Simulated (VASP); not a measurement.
# TiSi2: molecular dynamics

Aim: follow TiSi2 in time and read averages from the run. The start is a computed cell from the Materials Project.

Program: VASP 6.6.1. Level of theory: PBE with D3(BJ); plane waves and PAW (Ti, Si). Results are calculated unless marked as measured.

Most raw output is cut from this account.

### Step 1. The starting structure

It takes space group Cmcm (No. 63, orthorhombic). Conventional cell: a = 3.530 Å, b = 13.519 Å, c = 3.565 Å, α = 90.00°, β = 90.00°, γ = 90.00°. Nearest to Ti lie 10 Si at 2.58 to 2.81 Å. Nearest to Si lie 4 Si at 2.51 Å and 4 Ti at 2.66 to 2.67 Å. Nearest to Si lie 2 Si at 2.38 Å and 6 Ti at 2.58 to 2.81 Å. Farther neighbours are not listed.

As a file:

```cif
data_structure
_symmetry_space_group_name_H-M 'Cmcm'
_symmetry_Int_Tables_number 63
_cell_length_a 3.5302
_cell_length_b 13.5186
_cell_length_c 3.5652
_cell_angle_alpha 90.000
_cell_angle_beta 90.000
_cell_angle_gamma 90.000
_cell_volume 170.14
loop_
_atom_site_label
_atom_site_type_symbol
_atom_site_symmetry_multiplicity
_atom_site_Wyckoff_symbol
_atom_site_fract_x
_atom_site_fract_y
_atom_site_fract_z
_atom_site_occupancy
Ti1 Ti 4 c 0.00000 0.89688 0.25000 1
Si1 Si 4 c 0.50000 0.74969 0.25000 1
Si2 Si 4 c 0.00000 0.55825 0.25000 1
```

### Step 2. Relax the host

The later steps need the crystal at this functional's own lattice; a raised cutoff keeps the stress reliable while the cell changes.

INCAR reads:

```
SYSTEM = TiSi2
PREC = Accurate
ENCUT = 350
EDIFF = 1E-06
NELM = 120
ISMEAR = 0
SIGMA = 0.1
LREAL = .FALSE.
ALGO = Normal
GGA = PE
IVDW = 12
NBANDS = 18
LASPH = .TRUE.
LORBIT = 11
LWAVE = .FALSE.
LCHARG = .FALSE.
KPAR = 4
IBRION = 2
NSW = 40
ISIF = 3
EDIFFG = -0.02
POTIM = 0.4
```

POSCAR reads:

```
TiSi2
1.0
    1.7651050250     -6.7592815350      0.0000000000
    1.7651050250      6.7592815350      0.0000000000
    0.0000000000      0.0000000000      3.5651739700
Ti Si
2 4
Direct
    0.1031180800      0.8968819200      0.2500000000
    0.8968819200      0.1031180800      0.7500000000
    0.7503148200      0.2496851800      0.2500000000
    0.2496851800      0.7503148200      0.7500000000
    0.4417485500      0.5582514500      0.2500000000
    0.5582514500      0.4417485500      0.7500000000
```

KPOINTS reads:

```
Automatic mesh
0
Gamma
6 6 5
0 0 0
```

PAW data sets: Ti and Si (PBE family, release 64).

Command:

```
mpirun -np 4 vasp_std
```

Elapsed: 34 s, on 4 MPI ranks of Intel Xeon 6975P-C (Granite Rapids), shared host; peak memory 0.99 GiB; 2.2 min of CPU time.

The k-mesh is coarse for a metal. Dispersion corrections of this kind ignore metallic screening and tend to overbind metals. The data set Ti keeps the semicore shell frozen, which is cheaper and a little less accurate. The run keeps the 8 symmetry operations of its start, so it cannot find a distortion of lower symmetry.

Step by step:

```
step  energy less that of the first step (eV)  largest force (eV/Å)  pressure (GPa)  volume (Å³)
   1                                   0.0000                0.1765           -4.56        85.07
   2                                  -0.0352                0.2641            2.41        81.16
   3                                  -0.0424                0.2413            0.24        82.27
   4                                  -0.0498                0.1389            0.17        82.13
   5                                  -0.0526                0.0529            0.11        81.95
   6                                  -0.0527                0.0558            0.11        81.97
   7                                  -0.0536                0.0086           -0.09        82.05
   8                                  -0.0536                0.0137           -0.13        82.07
```

```
conventional cell, symmetrised  before   after  change
                         a (Å)   3.530   3.500  -0.8 %
                         b (Å)  13.519  13.230  -2.1 %
                         c (Å)   3.565   3.545  -0.6 %
              volume (Å³/atom)   14.18   13.68  -3.5 %
```

The atoms that moved most (Å, as changes of fractional coordinates times the final cell):

```
atom     dx      dy     dz  length
 Si6  0.000  -0.027  0.000   0.027
 Si5  0.000   0.027  0.000   0.027
 Ti1  0.000   0.015  0.000   0.015
 Ti2  0.000  -0.015  0.000   0.015
```

The relaxed structure:

```
Ti Si
1.0
     1.75016   -6.61483    0.00000
     1.75016    6.61483    0.00000
     0.00000    0.00000    3.54456
Ti Si
2 4
Cartesian
  1.7502 5.2653 0.8861
  1.7502 -5.2653 2.6584
  1.7502 -3.3148 0.8861
  1.7502 3.3148 2.6584
  1.7502 0.7981 0.8861
  1.7502 -0.7981 2.6584
```

This step gave:

```yaml
electronic_cycles: 52
electrons: 24
free_energy_toten: -43.80 eV
energy_at_zero_smearing: -43.80 eV
fermi_energy: 8.780 eV
labelled_metallic_from_the_levels_on_this_mesh: yes
```

The run ended after 8 ionic steps, 0.054 eV below its first step, once forces and stress met EDIFFG = -0.02.

### Step 3. Molecular dynamics

System of this step: TiSi2. Symmetry: Cmcm, No. 63, orthorhombic system. The conventional cell has a = 3.500 Å, b = 13.230 Å, c = 3.545 Å, α = 90.00°, β = 90.00°, γ = 90.00°. Nearest to Ti lie 10 Si at 2.55 to 2.77 Å. Nearest to Si lie 4 Si at 2.49 Å and 4 Ti at 2.63 to 2.64 Å. Nearest to Si lie 2 Si at 2.39 Å and 6 Ti at 2.55 to 2.77 Å. Farther neighbours are not listed.

Few k-points, a looser threshold and, at fixed cell, a modest cutoff make many steps affordable, at some cost in the accuracy of forces and more in that of pressure. The electronic smearing is set to the highest ionic temperature of the stage, and to no less than 300 K.

INCAR reads:

```
SYSTEM = TiSi2
PREC = Normal
ENCUT = 220
EDIFF = 1E-04
NELM = 120
ISMEAR = -1
SIGMA = 0.0259
LREAL = Auto
ALGO = VeryFast
GGA = PE
IVDW = 12
NBANDS = 100
LASPH = .TRUE.
LWAVE = .FALSE.
LCHARG = .FALSE.
KPAR = 4
IBRION = 0
NSW = 150
POTIM = 2
TEBEG = 100
TEEND = 100
ISYM = 0
ISIF = 2
NELMIN = 4
MAXMIX = 40
NBLOCK = 1
RANDOM_SEED = 609032 0 0
NWRITE = 1
MDALGO = 5
CSVR_PERIOD = 20
```

POSCAR reads:

```
TiSi2
1.0
    1.7501643564      6.6148273224      3.5445589936
    1.7501643564     -6.6148273224      3.5445589936
   10.5009861384      0.0000000000      0.0000000000
Ti Si
12 24
Direct
    0.5229914354      0.7270085646      0.1250000000
    0.5229914354      0.7270085646      0.4583333333
    0.0229914354      0.2270085646      0.2916666667
    0.5229914354      0.7270085646      0.7916666667
    0.0229914354      0.2270085646      0.6250000000
    0.0229914354      0.2270085646      0.9583333333
    0.9770085646      0.7729914354      0.0416666667
    0.9770085646      0.7729914354      0.3750000000
    0.4770085646      0.2729914354      0.2083333333
    0.9770085646      0.7729914354      0.7083333333
    0.4770085646      0.2729914354      0.5416666667
    0.4770085646      0.2729914354      0.8750000000
    0.8744450571      0.3755549429      0.1250000000
    0.8744450571      0.3755549429      0.4583333333
    0.3744450571      0.8755549429      0.2916666667
    0.8744450571      0.3755549429      0.7916666667
    0.3744450571      0.8755549429      0.6250000000
    0.3744450571      0.8755549429      0.9583333333
    0.6255549429      0.1244450571      0.0416666667
    0.6255549429      0.1244450571      0.3750000000
    0.1255549429      0.6244450571      0.2083333333
    0.6255549429      0.1244450571      0.7083333333
    0.1255549429      0.6244450571      0.5416666667
    0.1255549429      0.6244450571      0.8750000000
    0.1853286620      0.0646713380      0.1250000000
    0.1853286620      0.0646713380      0.4583333333
    0.6853286620      0.5646713380      0.2916666667
    0.1853286620      0.0646713380      0.7916666667
    0.6853286620      0.5646713380      0.6250000000
    0.6853286620      0.5646713380      0.9583333333
    0.3146713380      0.4353286620      0.0416666667
    0.3146713380      0.4353286620      0.3750000000
    0.8146713380      0.9353286620      0.2083333333
    0.3146713380      0.4353286620      0.7083333333
    0.8146713380      0.9353286620      0.5416666667
    0.8146713380      0.9353286620      0.8750000000
```

KPOINTS reads:

```
Automatic mesh
0
Gamma
2 2 2
0 0 0
```

Command:

```
mpirun -np 4 vasp_std
```

The job ended after 12 min (4 MPI ranks; peak memory 1.7 GiB).

Rows from the run:

```
time (fs)  T (K)  potential (meV/atom)
      2.0     94                   0.0
     22.0     39                  10.1
     42.0     66                  13.5
     62.0     76                  13.6
     82.0    103                  10.9
    102.0     89                  12.1
    122.0     93                  10.9
    142.0     91                  11.5
    160.0     96                  12.3
    180.0    115                  11.0
    200.0    100                  13.9
    220.0    108                  13.6
    240.0    114                  12.0
    260.0    106                  14.3
    280.0    108                  13.2
    300.0     93                  11.7
```

Mean square displacement at the end: Ti 0.0022 Å², Si 0.0029 Å².

Positions (Å) and forces (eV/Å) at 300.0 fs:

```xyz
36
Lattice="1.750 6.615 3.545 1.750 -6.615 3.545 10.501 0.000 0.000" Properties=species:S:1:pos:R:3:forces:R:3 pbc="T T T"
Ti    3.482   -1.346    4.433    0.037    0.011   -0.127
Ti    6.995   -1.354    4.473    0.168   -0.100   -0.462
Ti    3.514   -1.296    0.879   -0.242   -0.679    0.321
Ti   10.488   -1.365    4.412   -0.231    0.032   -0.026
Ti    6.974   -1.354    0.876    0.049   -0.108    0.152
Ti   10.484   -1.366    0.952    0.019    0.310   -0.898
Ti    3.538    1.325    6.212   -0.207    0.273    0.197
Ti    7.005    1.328    6.178   -0.287    0.369    0.383
Ti    3.577    1.366    2.686   -0.779    0.091   -0.230
Ti   10.489    1.329    6.170    0.089    0.204    0.072
Ti    6.978    1.345    2.663   -0.003    0.050   -0.146
Ti   10.547    1.366    2.638   -0.771   -0.233    0.401
Si    3.511    3.338    4.444    0.146   -0.190   -0.293
Si    6.998    3.264    4.398    0.142    0.379    0.454
Si    5.223   -3.288    4.422    0.244   -0.278    0.221
Si   10.481    3.330    4.422    0.022   -0.315    0.120
Si    8.727   -3.337    4.396    0.375    0.156    0.065
Si   12.288   -3.310    4.382   -0.328   -0.022    0.543
Si    1.732    3.290    2.679    0.286    0.250   -0.086
Si    5.306    3.339    2.657   -0.615   -0.130    0.025
Si    3.502   -3.254    2.645    0.234   -0.266   -0.101
Si    8.740    3.312    2.646    0.223   -0.060   -0.139
Si    6.990   -3.352    2.678   -0.134    0.394   -0.311
Si   10.535   -3.337    2.645   -0.398    0.084    0.101
Si    1.787    0.787    0.895   -0.038    0.083   -0.164
Si    5.235    0.794    0.851    0.261    0.183    0.555
Si    5.269    0.795    4.455   -0.061    0.018   -0.018
Si    8.701    0.888    0.901    0.536   -0.421   -0.275
Si    8.701    0.773    4.439    0.679   -0.085   -0.506
Si   12.318    0.818    4.454   -0.498    0.087   -0.393
Si    1.711   -0.771    2.671    0.591   -0.085    0.064
Si    5.267   -0.778    2.691   -0.164   -0.150   -0.367
Si    5.213   -0.854    6.191    0.170    0.179    0.531
Si    8.690   -0.812    2.608    0.332    0.168    0.729
Si    8.771   -0.812    6.237   -0.181   -0.140   -0.755
Si   12.213   -0.783    6.201    0.336   -0.057    0.370
```

This step gave:

| Quantity | Value |
| --- | --- |
| electronic cycles | 618 |
| electrons | 144 |
| mean temperature over the second half | 102 K |
| mean potential energy over the second half | -7.265 eV/atom |

Second half of the stage. Pair distribution g(r) against r; read off at these points:

```
r (Å)  Si-Si  Si-Ti  Ti-Ti
 0.04      0      0      0
 0.21      0      0      0
 0.39      0      0      0
 0.56      0      0      0
 0.64      0      0      0
 0.81      0      0      0
 0.99      0      0      0
 1.16      0      0      0
 1.33      0      0      0
 1.50      0      0      0
 1.67      0      0      0
 1.84      0      0      0
 1.93      0      0      0
 2.10      0      0      0
 2.27  0.024      0      0
 2.44   4.03  0.182      0
 2.61  0.067   10.3      0
 2.79      0   2.71      0
 2.96  0.951      0      0
 3.04   4.67      0      0
 3.21  0.065      0   5.51
 3.39  0.244      0  0.087
 3.56   3.10      0   5.92
 3.73      0      0      0
 3.90      0      0      0
 4.07   0.58      0      0
 4.16  0.906      0      0
 4.33  0.363   2.18      0
 4.50  0.027   3.79      0
 4.67   4.54   0.54   5.67
 4.84   1.62      0   1.04
 5.01   1.75      0   3.91
 5.19      0  0.322      0
 5.36  0.953  0.601      0
 5.44   1.68  0.065      0
 5.61   2.09   5.11      0
 5.79  0.807   1.32      0
 5.96  0.293  0.084   1.31
```

Beyond half the shortest lattice vector, 3.9 Å, g(r) counts periodic images.

From every step, with the plain mean of all displacements taken off; figures from the saved frames alone differ a little. Mean square displacement against time:

```
time (fs)  Ti (Å²)  Si (Å²)
       10   4.0e-4   7.0e-4
       20   0.0014   0.0021
       30   0.0026   0.0033
       40   0.0034    0.004
       50   0.0033   0.0044
       60   0.0027   0.0041
       70   0.0021   0.0033
       80   0.0022   0.0026
       90   0.0024   0.0023
      100   0.0023   0.0023
      110   0.0019   0.0026
      120   0.0017    0.003
      130   0.0019   0.0031
      140   0.0024   0.0033
      150   0.0025   0.0035
      160   0.0023   0.0035
      170    0.002   0.0033
      180   0.0017   0.0032
      190   0.0015   0.0036
      200   0.0018   0.0039
      210   0.0023   0.0036
      220   0.0027   0.0034
      230   0.0024   0.0036
      240   0.0017    0.004
      250   0.0014   0.0043
      260    0.002   0.0043
      270   0.0027   0.0036
      280    0.003   0.0027
      290   0.0027   0.0025
```

### Step 4. What came out

- stage 1 (csvr, 100 to 100 K): mean temperature over the second half 102 K

**Reading.** Over the second half of the last stage the temperature averages 102 K, against a target of 100 K at its end. The stage lasts 298 fs, and over its second half the mean square displacements average 0.0022 Å² for Ti and 0.0035 Å² for Si. In the last stage all atoms vibrate about fixed places. The run is short and the cell small, so averages carry sampling noise and a crystal can overheat past its melting point. Pair distances beyond half the cell's width count periodic images.

[Lines on the potential files, build, host, timing and source positions are cut from VASP's logs without a mark.]

[Logs are printed without paths, hosts, clocks, repeated set-up lines and the standing remarks that a program may print on its own settings, such as how far it seeks lower states.]

[Hosts, paths, dates, database ids (printed as entryN), source tags and the programs' standing remarks are cut or masked in the printed files.]

[Runs that stopped without an error message from VASP are left out.]
